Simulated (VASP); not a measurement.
# LiPd3 (Pm-3m) in VASP: single point with r2SCAN

Aim: the single point of LiPd3 with r2SCAN.

Everything below comes from runs of VASP 6.6.1. Logs are shortened: lines on timing, memory, paths and dates and some standing lists are left out, and cuts for length are marked.

### 1 The cell of the first run

The structure is cubic, space group Pm-3m (No. 221). The conventional cell has a = 3.850 Å, b = 3.850 Å, c = 3.850 Å, α = 90.00°, β = 90.00°, γ = 90.00°. Li (site symmetry m-3m) has 12 Pd at 2.72 Å within 3.6 Å. Within 3.6 Å of Pd (site symmetry 4/mmm) lie 4 Li at 2.72 Å and 8 Pd at 2.72 Å.

### 2 Single point, r2SCAN

POSCAR reads:

```
LiPd3
1.0
    3.8499970000      0.0000000000      0.0000000000
    0.0000000000      3.8499970000      0.0000000000
    0.0000000000      0.0000000000      3.8499970000
Li Pd
1 3
Direct
    0.0000000000      0.0000000000      0.0000000000
    0.0000000000      0.5000000000      0.5000000000
    0.5000000000      0.0000000000      0.5000000000
    0.5000000000      0.5000000000      0.0000000000
```

INCAR.step1 reads:

```
ALGO = Normal
EDIFF = 1E-4
ENCUT = 520
GGA = PE
ISMEAR = -1
LASPH = T
LCHARG = F
LREAL = F
LWAVE = T
NBANDS = 24
NELM = 80
PREC = Accurate
SIGMA = 0.05
```

INCAR.step2 reads:

```
ALGO = Normal
EDIFF = 1E-6
ENCUT = 520
ISIF = 2
ISMEAR = -1
ISTART = 1
LASPH = T
LCHARG = F
LMIXTAU = T
LREAL = F
LWAVE = F
METAGGA = R2SCAN
NBANDS = 24
NELM = 80
PREC = Accurate
SIGMA = 0.05
```

KPOINTS reads:

```
k-points
0
Gamma
  6 6 6
```

Potentials or basis: VASP PAW PBE potentials, release 64 (Li_sv, Pd).

On the command line:

```
$ cat potpaw_PBE.64/Li_sv/POTCAR potpaw_PBE.64/Pd/POTCAR > POTCAR
$ cp INCAR.step1 INCAR
$ mpirun -np 1 vasp_std > vasp.out
$ cp INCAR.step2 INCAR
$ mpirun -np 1 vasp_std > vasp.out
```

OUTCAR:

```text
EDIFF = 1E-6
   ENCUT = 520
   ISIF = 2
   ISMEAR = -1
   ISTART = 1
   LASPH = T
   LREAL = F
   METAGGA = R2SCAN
   NELM = 80
   PREC = Accurate

 ion  position               nearest neighbor table
   1  0.000  0.000  0.000-   2 2.72   3 2.72   4 2.72   2 2.72   3 2.72   2 2.72   4 2.72   2 2.72
                             3 2.72   4 2.72   3 2.72   4 2.72
   2  0.000  0.500  0.500-   1 2.72   3 2.72   4 2.72   1 2.72   4 2.72   1 2.72   3 2.72   1 2.72
                             3 2.72   4 2.72   4 2.72   3 2.72
   3  0.500  0.000  0.500-   1 2.72   2 2.72   4 2.72   1 2.72   4 2.72   2 2.72   4 2.72   4 2.72
                             1 2.72   2 2.72   1 2.72   2 2.72
   4  0.500  0.500  0.000-   1 2.72   2 2.72   3 2.72   2 2.72   3 2.72   1 2.72   3 2.72   3 2.72
                             1 2.72   2 2.72   2 2.72   1 2.72

  LATTYP: Found a simple cubic cell.
 ALAT       =     3.8499970000

  Lattice vectors:

 A1 = (   3.8499970000,   0.0000000000,   0.0000000000)
 A2 = (   0.0000000000,   3.8499970000,   0.0000000000)
 A3 = (   0.0000000000,   0.0000000000,   3.8499970000)

Analysis of symmetry for initial positions (statically):
=====================================================================
 Subroutine PRICEL returns:
 Original cell was already a primitive cell.

 Routine SETGRP: Setting up the symmetry group for a
 simple cubic supercell.

 Subroutine GETGRP returns: Found 48 space group operations
 (whereof 48 operations were pure point group operations)
 out of a pool of 48 trial point group operations.

The static configuration has the point symmetry O_h .

Analysis of symmetry for dynamics (positions and initial velocities):
=====================================================================
 Subroutine PRICEL returns:
 Original cell was already a primitive cell.

 Routine SETGRP: Setting up the symmetry group for a
 simple cubic supercell.

 Subroutine GETGRP returns: Found 48 space group operations
 (whereof 48 operations were pure point group operations)
 out of a pool of 48 trial point group operations.

The dynamic configuration has the point symmetry O_h .

 Subroutine INISYM returns: Found 48 space group operations
 (whereof 48 operations are pure point group operations),
 and found     1 'primitive' translations

----------------------------------------------------------------------------------------

                                     Primitive cell

  volume of cell :      57.0665

  direct lattice vectors                    reciprocal lattice vectors
     3.849997000  0.000000000  0.000000000     0.259740462  0.000000000  0.000000000
     0.000000000  3.849997000  0.000000000     0.000000000  0.259740462  0.000000000
     0.000000000  0.000000000  3.849997000     0.000000000  0.000000000  0.259740462

  length of vectors
     3.849997000  3.849997000  3.849997000     0.259740462  0.259740462  0.259740462

  position of ions in fractional coordinates (direct lattice)
     0.000000000  0.000000000  0.000000000
     0.000000000  0.500000000  0.500000000
     0.500000000  0.000000000  0.500000000
     0.500000000  0.500000000  0.000000000

  ion indices of the primitive-cell ions
   primitive index   ion index
                 1           1
                 2           2
                 3           3
                 4           4

----------------------------------------------------------------------------------------

 KPOINTS: k-points

Automatic generation of k-mesh.
 Grid dimensions read from file:
 generate k-points for:    6    6    6

 Generating k-lattice:

  Cartesian coordinates                     Fractional coordinates (reciprocal lattice)
     0.043290077  0.000000000  0.000000000     0.166666667  0.000000000  0.000000000
     0.000000000  0.043290077  0.000000000     0.000000000  0.166666667  0.000000000
     0.000000000  0.000000000  0.043290077     0.000000000  0.000000000  0.166666667

  Length of vectors
     0.043290077  0.043290077  0.043290077

  Shift w.r.t. Gamma in fractional coordinates (k-lattice)
     0.000000000  0.000000000  0.000000000

 Subroutine IBZKPT returns following result:
 ===========================================

 Found     20 irreducible k-points:

 Following reciprocal coordinates:
            Coordinates               Weight
  0.000000  0.000000  0.000000      1.000000
  0.166667  0.000000  0.000000      6.000000
  0.333333  0.000000  0.000000      6.000000
  0.500000  0.000000  0.000000      3.000000
  0.166667  0.166667  0.000000     12.000000
  0.333333  0.166667  0.000000     24.000000
[... 12 lines left out ...]
  0.500000  0.500000  0.333333      6.000000
  0.500000  0.500000  0.500000      1.000000
   k-points           NKPTS =     20   k-points in BZ     NKDIM =     20   number of bands    NBANDS=     24
   number of dos      NEDOS =    301   number of ions     NIONS =      4
   total plane-waves  NPLWV =  27000
   dimension x,y,z NGX =    30 NGY =   30 NGZ =   30
   dimension x,y,z NGXF=    60 NGYF=   60 NGZF=   60
   ions per type =               1   3
   NGX,Y,Z   is equivalent  to a cutoff of  12.95, 12.95, 12.95 a.u.
   NGXF,Y,Z  is equivalent  to a cutoff of  25.91, 25.91, 25.91 a.u.
 SYSTEM =  unknown system
   PREC   = accura    normal or accurate (medium, high low for compatibility)
   ISTART =      1    job   : 0-new  1-cont  2-samecut
   ICHARG =      0    charge: 1-file 2-atom 10-const
   ISPIN  =      1    spin polarized calculation?
   LNONCOLLINEAR =      F non collinear calculations
   LSORBIT =      F    spin-orbit coupling
   LASPH  =      T    aspherical Exc in radial PAW
   ENCUT  =  520.0 eV  38.22 Ry    6.18 a.u.   7.16  7.16  7.16*2*pi/ulx,y,z
   NELM   =     80;   NELMIN=  2; NELMDL=  0     # of ELM steps
   EDIFF  = 0.1E-05   stopping-criterion for ELM
   LREAL  =      F    real-space projection
   EDIFFG = 0.1E-04   stopping-criterion for IOM
   NSW    =      0    number of steps for IOM
   IBRION =     -1    ionic relax: 0-MD 1-quasi-New 2-CG
   NFREE  =      0    steps in history (QN), initial steepest desc. (CG)
   ISIF   =      2    stress and relaxation
   ISYM   =      2    0-nonsym 1-usesym 2-fastsym
   POTIM  = 0.5000    time-step for ionic-motion
   TEBEG  =    0.0;   TEEND  =   0.0 temperature during run
   PSTRESS=    0.0 pullay stress
   NELECT =      33.0000    total number of electrons
   NUPDOWN=      -1.0000    fix difference up-down
   EMIN   =  10.00;   EMAX   =-10.00  energy-range for DOS
   EFERMI =   0.00;   METHOD = LEGACY
   ISMEAR =    -1;   SIGMA  =   0.05  broadening in eV -4-tet -1-fermi 0-gaus
   EFERMI_NEDOS =   21; number of points for ismear=-14 and -15
   IALGO  =     38    algorithm
   IMIX   =      4    mixing-type and parameters
     AMIX     =   0.40;   BMIX     =  1.00
     AMIX_MAG =   1.60;   BMIX_MAG =  1.00
  volume/ion in A,a.u.               =      14.27        96.28
  Fermi-wavevector in a.u.,A,eV,Ry     =   1.363910  2.577416 25.310249  1.860251
  Thomas-Fermi vector in A             =   2.490272
   LORBIT       =      0    0 simple, 1 ext, 2 COOP (PROOUT), +10 PAW based schemes
   METAGGA = R2SCAN    functional components
   LHFCALC =     F    Hartree Fock is set to
   AEXX    =    0.0000 exact exchange contribution
   IVDW    =     0    specifies the selected vdW correction
   LEPSILON=     F    determine dielectric tensor
   LRPA    =     F    only Hartree local field effects (RPA)
 non-spin polarized calculation
  energy-cutoff  :      520.00
  volume of cell :       57.07
 maximum number of plane-waves:      1568
 NGX is ok and might be reduce to    30
   NGX = 15   NGY = 15   NGZ = 15

 number of electron      33.0000002 magnetization

 Free energy of the ion-electron system (eV)
  ---------------------------------------------------
  ext. energy  EPLUGINS =         0.00000000
  ---------------------------------------------------
  free energy    TOTEN  =       -72.31009405 eV

  energy without entropy =      -72.27329166  energy(sigma->0) =      -72.29169286

 E-fermi :   7.7418     XC(G=0): -12.9014

 val. band max:        7.7196929462   @ k =   0.3333   0.0000   0.0000
 cond. band min:       7.7663079480   @ k =   0.5000   0.3333   0.3333
 fundamental gap:      0.0466150018
 Fermi energy:         7.7417938873

 k-point     1 :       0.0000    0.0000    0.0000
  band No.  band energies     occupation
      1     -38.8682      2.00000
      2       1.0992      2.00000
      3       2.3655      2.00000
      4       3.1207      2.00000
      5       3.1207      2.00000
      6       3.1207      2.00000
[... 16 lines left out ...]
     23      20.3316      0.00000
     24      20.3316      0.00000

 k-point     2 :       0.1667    0.0000    0.0000
  band No.  band energies     occupation
      1     -38.8680      2.00000
      2       1.4069      2.00000
      3       2.5632      2.00000
      4       3.1943      2.00000
      5       3.2909      2.00000
      6       3.2909      2.00000
[... 16 lines left out ...]
     23      19.9411      0.00000
     24      20.1176      0.00000

 k-point     3 :       0.3333    0.0000    0.0000
  band No.  band energies     occupation
      1     -38.8676      2.00000
      2       2.1589      2.00000
      3       2.9778      2.00000
      4       3.3601      2.00000
      5       3.7676      2.00000
      6       3.7676      2.00000
[... 16 lines left out ...]
     23      18.4565      0.00000
     24      19.4687      0.00000
[... 406 lines left out ...]
 k-point    19 :       0.5000    0.5000    0.3333
  band No.  band energies     occupation
      1     -38.8671      2.00000
      2       3.1268      2.00000
      3       3.1355      2.00000
      4       3.1355      2.00000
      5       3.1661      2.00000
      6       4.7291      2.00000
[... 16 lines left out ...]
     23      15.5676      0.00000
     24      18.1275      0.00000

 k-point    20 :       0.5000    0.5000    0.5000
  band No.  band energies     occupation
      1     -38.8672      2.00000
      2       2.9594      2.00000
      3       2.9933      2.00000
      4       2.9933      2.00000
      5       2.9933      2.00000
      6       4.7563      2.00000
[... 16 lines left out ...]
     23      14.5266      0.00000
     24      17.9721      0.00000

------------------------ aborting loop because EDIFF is reached ----------------------------------------

  FORCE on cell =-STRESS in cart. coord.  units (eV):
  Direction    XX          YY          ZZ          XY          YZ          ZX
  --------------------------------------------------------------------------------------
  -------------------------------------------------------------------------------------
  Total       -0.0707541     -0.0707541     -0.0707541      0.0000000      0.0000000     -0.0000000
  in kB       -1.9864643     -1.9864643     -1.9864643      0.0000000      0.0000000     -0.0000000
  external PRESSURE =      -1.9864643 kB  Pullay stress =       0.0000000 kB

 VOLUME and BASIS-vectors are now :
 -----------------------------------------------------------------------------
  energy-cutoff  :      520.00
  volume of cell :       57.07
      direct lattice vectors                 reciprocal lattice vectors
     3.849997000  0.000000000  0.000000000     0.259740462  0.000000000  0.000000000
     0.000000000  3.849997000  0.000000000     0.000000000  0.259740462  0.000000000
     0.000000000  0.000000000  3.849997000     0.000000000  0.000000000  0.259740462

 POSITION                                       TOTAL-FORCE (eV/Angst)
 -----------------------------------------------------------------------------------
      0.00000      0.00000      0.00000         0.000000      0.000000      0.000000
      0.00000      1.92500      1.92500         0.000000      0.000000      0.000000
      1.92500      0.00000      1.92500         0.000000      0.000000      0.000000
      1.92500      1.92500      0.00000         0.000000      0.000000      0.000000
 -----------------------------------------------------------------------------------
    total drift:                                0.000000      0.000000     -0.000000

  FREE ENERGIE OF THE ION-ELECTRON SYSTEM (eV)
  ---------------------------------------------------
  free  energy   TOTEN  =       -72.3100940527 eV

  energy  without entropy=      -72.2732916592  energy(sigma->0) =      -72.29169286
```

Wall time 2.2 min (1 thread of Intel Xeon 8259CL, shared host); peak memory 0.18 GiB.

Results:

```yaml
Free_energy: -72.3101 eV
Band_gap_on_the_k_mesh: zero (an odd number of electrons rules out a gap without spin polarisation)
```

Caveat: the cutoff is under 1.25 times the usual one of these potentials, so pressure, stress and relaxed cells hold a basis-set (Pulay) error; the PAW data sets were made with another functional, which shifts forces and pressure a little.
